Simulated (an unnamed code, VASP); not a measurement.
**Ag in two plane-wave programs**

One calculation is typed for both programs; each brings its own data sets. How far apart do they land? Of the first pair: The structure shown is frame 250 of the unnamed code's trajectory.

Program: the unnamed code. Level of theory: plane waves, with VASP 6.6.1 beside it; PBE. Results are calculated unless marked as measured.

**1. Set-up**

The cell holds 16 atoms: 16 Ag. Cell: a = 6.764 Å, b = 6.764 Å, c = 6.764 Å, α = 90.0°, β = 90.0°, γ = 90.0°. As first built, before any earlier steps moved the atoms or strained the cell (in the runner's words): 16 atoms (16 Ag) placed at random at 9.26 g/cm^3, melted at 1873 K for 5 ps at fixed volume with the EAM universal-3 functions (Foiles, Baskes and Daw, Phys. Rev. B 33, 7983 (1986)). Snapshot at the end of a hold of 8 ps at 1273 K and fixed volume.

**2. The unnamed code: dynamics, PBE**

The unnamed code runs on its default PAW (the set named soft_2) files.

One frame of this run of dynamics is then solved in both programs, so the motion causes no difference.

The input, input.yaml:

```yaml
crystal:
  lattice:
    - [6.7641, 0.0, 0.0]
    - [0.0, 6.7641, 0.0]
    - [0.0, 0.0, 6.7641]
  atoms:
    - { symbol: Ag, position: [0.43387, 0.30784, 0.85047] }
    - { symbol: Ag, position: [0.16101, 0.02851, 0.07758] }
    - { symbol: Ag, position: [0.91615, 0.74247, 0.78903] }
    - { symbol: Ag, position: [0.20729, 0.07568, 0.54753] }
    - { symbol: Ag, position: [0.99153, 0.32878, 0.28137] }
    - { symbol: Ag, position: [0.41202, 0.81628, 0.78767] }
    - { symbol: Ag, position: [0.18141, 0.52834, 0.5635] }
    - { symbol: Ag, position: [0.6347, 0.55516, 0.08488] }
    - { symbol: Ag, position: [0.63276, 0.51859, 0.6217] }
    - { symbol: Ag, position: [0.9897, 0.79437, 0.35918] }
    - { symbol: Ag, position: [0.18025, 0.60301, 0.07736] }
    - { symbol: Ag, position: [0.4854, 0.83306, 0.36122] }
    - { symbol: Ag, position: [0.73779, 0.01739, 0.59564] }
    - { symbol: Ag, position: [0.73761, 0.96114, 0.06246] }
    - { symbol: Ag, position: [0.40926, 0.29183, 0.25382] }
    - { symbol: Ag, position: [0.92618, 0.31804, 0.84249] }
kpoints:
  mp_grid: { grid: [1, 1, 1] }
hamiltonian:
  xc: pbe
scf:
  occupations: { method: fermi_dirac, width: 0.11 }
output:
  forces: true
  stress: true
md:
  timestep: 4.0
  n_steps: 750
  ensemble: nvt_nose_hoover
  temperature: 1273
  initial_velocities: maxwell_boltzmann
  seed: 5
```

Started as:

```bash
> dft run input.yaml --threads 4 --pin off --max-ram 15360MiB --backend cpu --events-out ev --progress --plain --runs-dir out
```

Numbers of over 12 decimals in the logs are rounded to 6 here.

Output:

```text
Warning: md: disabling space-group detection — thermal motion breaks the input geometry's symmetry, so no spatial operation reduces the k-mesh or symmetrises the density; time reversal is kept, so that k and −k are solved as one point where they differ and the mesh holds both, and exact exchange and, on two spinor components, a DFT+U term hold to it where the run has them: on two components no moment then forms, and  [...]
Warning: output.stress: scf.convergence.dr2_threshold = 1.6e-8 eV (the default of an md: trajectory) is looser than the 1.6e-9 eV advised for a printed stress (1e-10 eV for each atom of the cell: 16). What an SCF threshold leaves in a stress goes as its square root, and in the free energy as the threshold itself, and one threshold admits the most on a small cell: [figures from the program's tests cut] Set scf.converg [...]
band count auto-derived: 184 (N_el = 304.0; filled up to band 152; 183 by the electrons, moments and atoms)
Engine: dft, aarch64-unknown-linux-gnu
Pseudopotentials: kind: paw
Pseudopotential: Ag, paw, valence charge 19, recommended cutoff 420 eV (normal), Ag.paw
Functional definition: PBE
  parameter kappa = 0.804
  parameter beta = 0.066725
  exchange = pbe_x(kappa = kappa, mu = beta*pi^2/3)
  correlation = pbe_c(beta = beta)
Crystal: 16 atoms, lattice volume = 309.478 Å³
Basis set: ecut = 420 eV, 6031 PW (Γ), exchange–correlation on 96×96×96 points (8 copies of the dense FFT grid, shifted against one another)
Bands: 184, of which v1, the nominal top of the filled ones, is band 152 counted from 1 (151 counted from 0)
Symmetry: 1 space group operations
k-points: 1
Non-local potential: Ag, projectors of the file, l = 0: 3, l = 1: 2, l = 2: 2, l = 3: 1
PAW form: soft (Blöchl's): semilocal exchange-correlation on the pseudo side does not see the compensation charge
PAW one-centre angular grid: Ag, 590 points (default); XC on 64 Gauss nodes
Initial density: superposition of atomic densities (neutral atoms: chi_scale 0, normalization atom), corrected by the library's trained network
Initial wavefunctions: pseudopotential atomic-orbital guess
Functional: x = pbe(κ = 0.804, μ = 0.219515), c = pbe(β = 0.066725)
SCF iter   1: F=—  HF=-121440.840692 eV  |F-HF|=—  |Δ(HF+E_count)|=         —  Δρ=9.10e-3  dr2=3.74e-1  ethr=1.77e-3  ⟨swp⟩=5.0  Hψ=542  notcnv=0  defer=13
preconditioner: auto → Kerker (q_TF=auto, 2.720 Å⁻¹)  [metal: Δε(μ)=0.211 eV  Ē_g=10.393 eV  σ=0.110 eV  W_gap=0.41  n_scr=92 (ndim 8)  ℏωp=28.0 eV  f_vac=0.003  D(μ)=11.09/eV (n_scr^D=80)]
SCF iter   2: F=—  HF=-121440.785574 eV  |F-HF|=—  |Δ(HF+E_count)|=   5.51e-2  Δρ=4.66e-3  dr2=1.24e-1  ethr=1.23e-4  ⟨swp⟩=1.0  Hψ=212  notcnv=0  defer=13
SCF iter   3: F=—  HF=-121440.764471 eV  |F-HF|=—  |Δ(HF+E_count)|=   2.11e-2  Δρ=1.41e-3  dr2=1.77e-2  ethr=4.09e-5  ⟨swp⟩=2.0  Hψ=172  notcnv=0  defer=13
SCF iter   4: F=—  HF=-121440.762753 eV  |F-HF|=—  |Δ(HF+E_count)|=   1.72e-3  Δρ=5.27e-4  dr2=1.75e-3  ethr=5.82e-6  ⟨swp⟩=3.0  Hψ=269  notcnv=0  defer=13
SCF iter   5: F=—  HF=-121440.762632 eV  |F-HF|=—  |Δ(HF+E_count)|=   1.22e-4  Δρ=1.78e-4  dr2=2.20e-4  ethr=5.76e-7  ⟨swp⟩=2.0  Hψ=259  notcnv=0  defer=13
SCF iter   6: F=—  HF=-121440.762643 eV  |F-HF|=—  |Δ(HF+E_count)|=   1.17e-5  Δρ=8.35e-5  dr2=3.47e-5  ethr=7.24e-8  ⟨swp⟩=2.0  Hψ=226  notcnv=0  defer=13
SCF iter   7: F=—  HF=-121440.762549 eV  |F-HF|=—  |Δ(HF+E_count)|=   9.44e-5  Δρ=4.31e-5  dr2=8.33e-6  ethr=1.14e-8  ⟨swp⟩=2.0  Hψ=303  notcnv=0  defer=13
SCF iter   8: F=—  HF=-121440.762706 eV  |F-HF|=—  |Δ(HF+E_count)|=   1.57e-4  Δρ=1.21e-5  dr2=9.07e-7  ethr=2.74e-9  ⟨swp⟩=2.0  Hψ=304  notcnv=0  defer=13
SCF iter   9: F=—  HF=-121440.762706 eV  |F-HF|=—  |Δ(HF+E_count)|=   3.10e-8  Δρ=4.37e-6  dr2=1.10e-7  ethr=2.98e-10  ⟨swp⟩=2.0  Hψ=254  notcnv=0  defer=13
SCF iter  10: F=-121440.762706 eV  HF=-121440.762706 eV  |F-HF|=6.93e-9  |Δ(HF+E_count)|=   3.51e-9  Δρ=1.97e-6  dr2=1.45e-8  ethr=5.26e-12  ⟨swp⟩=3.0  Hψ=601  notcnv=0
[...]
md step   686: t =  2744.00 fs  T =  2079.4 K  F+E_penalty+E_count = -121441.25347386 eV  E_kin = 4.031825 eV  conserved = -121438.29329964 eV  P_inst = 7.1411 GPa  (4 SCF iters)
md step   688: t =  2752.00 fs  T =  2105.6 K  F+E_penalty+E_count = -121441.26817263 eV  E_kin = 4.082638 eV  conserved = -121438.29404373 eV  P_inst = 7.1473 GPa  (4 SCF iters)
md step   690: t =  2760.00 fs  T =  2052.6 K  F+E_penalty+E_count = -121441.16425240 eV  E_kin = 3.979779 eV  conserved = -121438.29418926 eV  P_inst = 7.3783 GPa  (9 SCF iters)
md step   692: t =  2768.00 fs  T =  1922.0 K  F+E_penalty+E_count = -121440.93742996 eV  E_kin = 3.726599 eV  conserved = -121438.29363558 eV  P_inst = 7.8349 GPa  (4 SCF iters)
md step   694: t =  2776.00 fs  T =  1741.6 K  F+E_penalty+E_count = -121440.62933883 eV  E_kin = 3.376866 eV  conserved = -121438.29267521 eV  P_inst = 8.4506 GPa  (5 SCF iters)
md step   696: t =  2784.00 fs  T =  1554.2 K  F+E_penalty+E_count = -121440.31085346 eV  E_kin = 3.013418 eV  conserved = -121438.29163181 eV  P_inst = 9.1063 GPa  (4 SCF iters)
[...]
md step   708: t =  2832.00 fs  T =  1600.4 K  F+E_penalty+E_count = -121440.57684364 eV  E_kin = 3.103073 eV  conserved = -121438.29403461 eV  P_inst = 8.9787 GPa  (5 SCF iters)
md step   710: t =  2840.00 fs  T =  1667.3 K  F+E_penalty+E_count = -121440.73993383 eV  E_kin = 3.232747 eV  conserved = -121438.29511455 eV  P_inst = 8.6059 GPa  (10 SCF iters)
md step   712: t =  2848.00 fs  T =  1643.7 K  F+E_penalty+E_count = -121440.73365354 eV  E_kin = 3.186948 eV  conserved = -121438.29493879 eV  P_inst = 8.4511 GPa  (5 SCF iters)
md step   714: t =  2856.00 fs  T =  1539.3 K  F+E_penalty+E_count = -121440.57405307 eV  E_kin = 2.984604 eV  conserved = -121438.29368756 eV  P_inst = 8.5028 GPa  (4 SCF iters)
md step   716: t =  2864.00 fs  T =  1401.6 K  F+E_penalty+E_count = -121440.34891113 eV  E_kin = 2.717529 eV  conserved = -121438.29216548 eV  P_inst = 8.6501 GPa  (5 SCF iters)
md step   718: t =  2872.00 fs  T =  1288.2 K  F+E_penalty+E_count = -121440.16718619 eV  E_kin = 2.497678 eV  conserved = -121438.29086423 eV  P_inst = 8.7500 GPa  (5 SCF iters)
md step   720: t =  2880.00 fs  T =  1245.6 K  F+E_penalty+E_count = -121440.11905537 eV  E_kin = 2.415127 eV  conserved = -121438.29042149 eV  P_inst = 8.6914 GPa  (8 SCF iters)
md step   722: t =  2888.00 fs  T =  1285.1 K  F+E_penalty+E_count = -121440.22949072 eV  E_kin = 2.491627 eV  conserved = -121438.29207218 eV  P_inst = 8.4575 GPa  (4 SCF iters)
md step   724: t =  2896.00 fs  T =  1356.7 K  F+E_penalty+E_count = -121440.40361924 eV  E_kin = 2.630466 eV  conserved = -121438.29476712 eV  P_inst = 8.1679 GPa  (3 SCF iters)
md step   726: t =  2904.00 fs  T =  1383.9 K  F+E_penalty+E_count = -121440.49223312 eV  E_kin = 2.683334 eV  conserved = -121438.29579085 eV  P_inst = 7.9951 GPa  (4 SCF iters)
md step   728: t =  2912.00 fs  T =  1339.2 K  F+E_penalty+E_count = -121440.44017434 eV  E_kin = 2.596581 eV  conserved = -121438.29429020 eV  P_inst = 8.0020 GPa  (3 SCF iters)
md step   730: t =  2920.00 fs  T =  1268.6 K  F+E_penalty+E_count = -121440.33621558 eV  E_kin = 2.459747 eV  conserved = -121438.29177074 eV  P_inst = 8.0828 GPa  (8 SCF iters)
md step   732: t =  2928.00 fs  T =  1247.6 K  F+E_penalty+E_count = -121440.32752175 eV  E_kin = 2.418955 eV  conserved = -121438.29034535 eV  P_inst = 8.0553 GPa  (4 SCF iters)
md step   734: t =  2936.00 fs  T =  1318.2 K  F+E_penalty+E_count = -121440.49818549 eV  E_kin = 2.555778 eV  conserved = -121438.29076356 eV  P_inst = 7.8015 GPa  (3 SCF iters)
md step   736: t =  2944.00 fs  T =  1465.0 K  F+E_penalty+E_count = -121440.82206507 eV  E_kin = 2.840493 eV  conserved = -121438.29230728 eV  P_inst = 7.3373 GPa  (4 SCF iters)
md step   738: t =  2952.00 fs  T =  1635.1 K  F+E_penalty+E_count = -121441.20134711 eV  E_kin = 3.170252 eV  conserved = -121438.29388615 eV  P_inst = 6.7807 GPa  (4 SCF iters)
md step   740: t =  2960.00 fs  T =  1772.0 K  F+E_penalty+E_count = -121441.53254949 eV  E_kin = 3.435644 eV  conserved = -121438.29475881 eV  P_inst = 6.2748 GPa  (8 SCF iters)
md step   742: t =  2968.00 fs  T =  1841.2 K  F+E_penalty+E_count = -121441.75344423 eV  E_kin = 3.569812 eV  conserved = -121438.29485841 eV  P_inst = 5.9202 GPa  (4 SCF iters)
md step   744: t =  2976.00 fs  T =  1836.1 K  F+E_penalty+E_count = -121441.85185133 eV  E_kin = 3.559990 eV  conserved = -121438.29448611 eV  P_inst = 5.7506 GPa  (4 SCF iters)
md step   746: t =  2984.00 fs  T =  1770.9 K  F+E_penalty+E_count = -121441.85077485 eV  E_kin = 3.433559 eV  conserved = -121438.29388238 eV  P_inst = 5.7413 GPa  (4 SCF iters)
md step   748: t =  2992.00 fs  T =  1671.2 K  F+E_penalty+E_count = -121441.79247452 eV  E_kin = 3.240343 eV  conserved = -121438.29321448 eV  P_inst = 5.8296 GPa  (4 SCF iters)
[...]
md step   750: t =  3000.00 fs  T =  1565.7 K  F+E_penalty+E_count = -121441.72473634 eV  E_kin = 3.035759 eV  conserved = -121438.29273701 eV  P_inst = 5.9391 GPa  (8 SCF iters)
SCF converged after 8 iterations
Free energy (F): -121441.724736 eV
Harris-Foulkes:  -121441.724736 eV  (|F-HF|=7.47e-9)
Internal energy: -121441.370694 eV  (E = F + TS)
E sigma→0 (E₀):  -121441.547715 eV
Entropy (-TS):   -0.354042 eV (-22.128 meV/atom)
Fermi energy:    15.108837 eV
--- Per-component energies (eV) ---
  E_band       = -4465.684379
  E_kinetic    = 8445.456223
  E_local      = -39997.320878  (includes V_loc(G=0)·N_el)
  E_nonlocal   = 1286.241851
  E_hartree    = 18074.204962
  E_xc         = -2953.556237
  E_vxc        = -3752.146305  (∫ρ·V_xc dr)
  E_paw        = -62439.539087  (= ΣΔE_a)
  E_vpaw       = -6596.337610  (= ΣTr[D̂ρ^β])
  E_aug_tail   = 0.004980  (compensation charges beyond the density's cutoff)
  E_ewald      = -43856.862508
  E_smearing   = -0.354042  (= −TS)
  E_closure    = 0.000000  (closes the sum)
  Σ components = -121441.724736   (vs F -121441.724736, Δ=0.00e0)
--- Forces (eV/Å), atoms counted from 1 ---
  atom   1  Ag    -0.20032858     0.55513229    -0.97875844
  atom   2  Ag     0.61195058    -0.27671622     0.74482429
  atom   3  Ag    -1.58483676    -1.92668937     0.56493715
  atom   4  Ag     0.31263306     1.61289972    -0.03725103
  atom   5  Ag     0.88285819    -0.87762388     0.41795768
  atom   6  Ag     0.05448726     0.15208484     0.32904780
  atom   7  Ag    -0.89765563    -0.10044821    -0.33784417
  atom   8  Ag    -0.79388609    -1.01072167    -1.12529778
  atom   9  Ag     0.49339264     0.75956147    -0.16600476
  atom  10  Ag    -0.58633223    -0.72817051    -0.32649529
  atom  11  Ag    -0.26401576    -0.77627233     0.64867548
  atom  12  Ag     1.04874367     0.33536012    -0.46676365
  atom  13  Ag    -0.01413331     1.62250136     1.02051354
  atom  14  Ag     1.18873414     0.51604426    -0.30829599
  atom  15  Ag    -0.62351281     0.03795254     0.00639586
  atom  16  Ag     0.37190963     0.10510281     0.01435863
  max |Σ_I F_I| component: 7.98e-6 eV/Å
--- Stress (GPa, compression-positive) ---
        4.016268       3.745533       1.618271
        3.745533       8.922613      -1.094773
        1.618271      -1.094773       1.525688
  P = ⅓ Tr σ = 4.8215 GPa (48.215 kbar)
--- MD trajectory: 750 steps, t = 0.0 → 3000.0 fs ---
  final state: T = 1565.7 K   F+E_penalty+E_count = -121441.72473634 eV   E_kin = 3.035759 eV
  conserved energy: peak-to-peak 8.408e-3 eV (5.255e-4 eV/atom) over 3000.0 fs
```

It took 9.9 min on 4 threads of Arm Neoverse V2, shared host; peak memory 0.48 GiB.

The column dr2 measures how far the density is from self-consistency, as an energy; F and HF (Harris–Foulkes) agree once it is small.

(Part 1 of 3 ends here.)

[Lines on the potential files, build, host, timing and source positions are cut from VASP's logs without a mark.]

[Logs are printed without paths, hosts, clocks, repeated set-up lines and the standing remarks that a program may print on its own settings, such as how far it seeks lower states.]

[Hosts, paths, dates, database ids (printed as entryN), source tags and the programs' standing remarks are cut or masked in the printed files.]

[VASP runs that did not converge can be left out without a line of their own.]
